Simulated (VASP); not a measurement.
**Ti3AlC2: equation of state with PBE**

The system is Ti3AlC2.

```
Ti Al C
1.0
     3.07200    0.00000    0.00000
    -1.53600    2.66043    0.00000
     0.00000    0.00000   18.73000
Ti Al C
6 2 4
Cartesian
  1.5360 0.8868 16.3138
  0.0000 1.7736 6.9488
  1.5360 0.8868 11.7812
  0.0000 1.7736 2.4162
  0.0000 0.0000 9.3650
  0.0000 0.0000 0.0000
  0.0000 0.0000 14.0475
  0.0000 0.0000 4.6825
  1.5360 0.8868 8.0520
  0.0000 1.7736 17.4170
  1.5360 0.8868 1.3130
  0.0000 1.7736 10.6780
```

```json
{
  "Program": "VASP 6.6.1",
  "Task": "equation of state",
  "Functional": "PBE",
  "Potentials or basis": "VASP PAW PBE potentials, release 64 (Ti_sv, Al, C)",
  "Cutoff": "520 eV",
  "k mesh": "10 × 10 × 2",
  "Occupations": "fermi-dirac, width 0.05 eV",
  "Spin": "no spin polarisation",
  "Further INCAR settings": "ALGO = Normal; EDIFF = 1e-07; NBANDS = 59"
}
```

```json
{"Equilibrium volume": "12.68 Å³/atom", "Bulk modulus at fixed shape and positions": "184 GPa", "Pressure derivative of the bulk modulus": "4.0"}
```

Energy against volume, from the lowest point:
```tsv
volume (Å³/atom)	energy (meV/atom)
11.991	23.15
12.246	8.65
12.501	1.16
12.756	0.00
13.012	4.56
13.267	14.28
13.522	28.67
```

All runs of the series together: 26 min on 1 thread of Intel(R) Xeon(R) Platinum 8488C (Sapphire Rapids), on a shared host.

Caveat: the cell was scaled at fixed shape and fractional positions, which overstates the stiffness of a crystal with free parameters, most of all of layers and chains.
